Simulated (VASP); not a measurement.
# YIn3 (Pm-3m) in VASP: further runs, part 2 of 2

VASP 6.6.1.

## 4. Single point, r2SCAN

This run uses another cell than the first one, of 27.25 Å³/atom.

Input file POSCAR:

```
YIn3
1.0
    4.7770945737      0.0000000000      0.0000000000
    0.0000000000      4.7770945737      0.0000000000
    0.0000000000      0.0000000000      4.7770945737
Y In
1 3
Direct
    0.0000000000      0.0000000000      0.0000000000
    0.0000000000      0.5000000000      0.5000000000
    0.5000000000      0.0000000000      0.5000000000
    0.5000000000      0.5000000000      0.0000000000
```

Input file INCAR.step1:

```
ALGO = Normal
EDIFF = 1E-4
ENCUT = 520
GGA = PE
ISMEAR = -1
LASPH = T
LCHARG = F
LREAL = F
LWAVE = T
NBANDS = 33
NELM = 80
PREC = Accurate
SIGMA = 0.15
```

Input file INCAR.step2:

```
ALGO = Normal
EDIFF = 1E-6
ENCUT = 520
ISIF = 2
ISMEAR = -1
ISTART = 1
LASPH = T
LCHARG = T
LELF = T
LMIXTAU = T
LREAL = F
LVHAR = T
LWAVE = F
METAGGA = R2SCAN
NBANDS = 33
NELM = 80
PREC = Accurate
SIGMA = 0.15
```

Input file KPOINTS:

```
k-points
0
Gamma
  5 5 5
```

Potentials or basis: VASP PAW PBE potentials, release 64 (Y_sv, In_d).

Run with:

```bash
$ cat potpaw_PBE.64/Y_sv/POTCAR potpaw_PBE.64/In_d/POTCAR > POTCAR
$ cp INCAR.step1 INCAR
$ mpirun -np 1 vasp_std > vasp.out
$ cp INCAR.step2 INCAR
$ mpirun -np 1 vasp_std > vasp.out
```

OUTCAR:

```text
EDIFF = 1E-6
   ENCUT = 520
   ISIF = 2
   ISMEAR = -1
   ISTART = 1
   LASPH = T
   LREAL = F
   METAGGA = R2SCAN
   NELM = 80
   PREC = Accurate

 ion  position               nearest neighbor table
   1  0.000  0.000  0.000-   2 3.38   3 3.38   4 3.38   2 3.38   3 3.38   2 3.38   4 3.38   2 3.38
                             3 3.38   4 3.38   3 3.38   4 3.38
   2  0.000  0.500  0.500-   1 3.38   3 3.38   4 3.38   1 3.38   4 3.38   1 3.38   3 3.38   1 3.38
                             3 3.38   4 3.38   4 3.38   3 3.38
[... 548 lines left out ...]
  --------------------------------------------------------------------------------------
  -------------------------------------------------------------------------------------
  Total       -3.2417264     -3.2417264     -3.2417264     -0.0000000     -0.0000000      0.0000000
  in kB      -47.6425960    -47.6425960    -47.6425960     -0.0000000     -0.0000000      0.0000000
  external PRESSURE =     -47.6425960 kB  Pullay stress =       0.0000000 kB

 VOLUME and BASIS-vectors are now :
 -----------------------------------------------------------------------------
  energy-cutoff  :      520.00
  volume of cell :      109.02
      direct lattice vectors                 reciprocal lattice vectors
     4.777094574  0.000000000  0.000000000     0.209332259  0.000000000  0.000000000
     0.000000000  4.777094574  0.000000000     0.000000000  0.209332259  0.000000000
     0.000000000  0.000000000  4.777094574     0.000000000  0.000000000  0.209332259

 POSITION                                       TOTAL-FORCE (eV/Angst)
 -----------------------------------------------------------------------------------
      0.00000      0.00000      0.00000         0.000000      0.000000      0.000000
      0.00000      2.38855      2.38855         0.000000      0.000000      0.000000
      2.38855      0.00000      2.38855         0.000000      0.000000      0.000000
      2.38855      2.38855      0.00000         0.000000      0.000000      0.000000
 -----------------------------------------------------------------------------------
    total drift:                                0.000000      0.000000      0.000000

  FREE ENERGIE OF THE ION-ELECTRON SYSTEM (eV)
  ---------------------------------------------------
  free  energy   TOTEN  =       -90.0596852913 eV

  energy  without entropy=      -89.9024257620  energy(sigma->0) =      -89.98105553
```

OSZICAR.step1:

```text
N       E                     dE             d eps       ncg     rms          rms(c)
DAV:   1     0.472565144260E+03    0.47257E+03   -0.23994E+04   660   0.196E+03
DAV:   2     0.286923938128E+02   -0.44387E+03   -0.43343E+03   668   0.470E+02
DAV:   3    -0.140046970984E+02   -0.42697E+02   -0.42057E+02   787   0.164E+02
DAV:   4    -0.163519100598E+02   -0.23472E+01   -0.23337E+01  1072   0.352E+01
DAV:   5    -0.164002146025E+02   -0.48305E-01   -0.48251E-01   927   0.425E+00    0.202E+01
DAV:   6    -0.159102863541E+02    0.48993E+00   -0.76846E-01   758   0.617E+00    0.133E+01
DAV:   7    -0.158548343013E+02    0.55452E-01   -0.84234E-01   997   0.594E+00    0.328E+00
DAV:   8    -0.158402600008E+02    0.14574E-01   -0.21727E-01   732   0.263E+00    0.680E-01
DAV:   9    -0.158342584147E+02    0.60016E-02   -0.39507E-02   828   0.911E-01    0.187E-01
DAV:  10    -0.158342447172E+02    0.13698E-04   -0.26087E-03   756   0.268E-01    0.216E-01
DAV:  11    -0.158342611158E+02   -0.16399E-04   -0.28047E-04   724   0.863E-02
   1 F= -.15834261E+02 E0= -.15752527E+02  d E =-.163467E+00
```

Wall time 2.1 min (1 thread of Intel Xeon Platinum 8488C (Sapphire Rapids), shared host); peak memory 0.23 GiB.

What came out:

```
Free energy            : -90.0597 eV
Pressure               : -4.8 GPa
Band gap on the k mesh : zero (bands 25 and 26 overlap by 1.83 eV)
```

Levels at points of the mesh, in eV from the Fermi level:
```tsv
k point	band 23	band 24	band 25	band 26	band 27	band 28
(0.00, 0.00, 0.00)	-1.50	-1.50	-1.50	2.10	2.10	2.10
```

Caveat: the cell stands under tension; the PAW data sets were made with another functional, which shifts forces and pressure a little; spin-orbit coupling is left out, which moves the levels of the heavy elements.

## 5. Summary

| cell | gap on the mesh (eV) | pressure (GPa) |
| --- | --- | --- |
| a = 4.661 Å, 4 atoms | none | -1.5 |
| a = 4.720 Å, 4 atoms | none | -3.3 |
| a = 4.777 Å, 4 atoms | none | -4.8 |

Alike in all rows: task single point; level r2SCAN; potentials or basis VASP PAW PBE potentials, release 64 (Y_sv, In_d); no spin polarisation; k mesh 5 × 5 × 5; cutoff (eV) 520; smearing fermi-dirac 0.15 eV.

Caveats: the PAW data sets were made with another functional, which shifts forces and pressure a little; spin-orbit coupling is left out, which moves the levels of the heavy elements; the cell stands under tension (at least some runs).

Absolute energies hang on the potentials; compare differences alone.
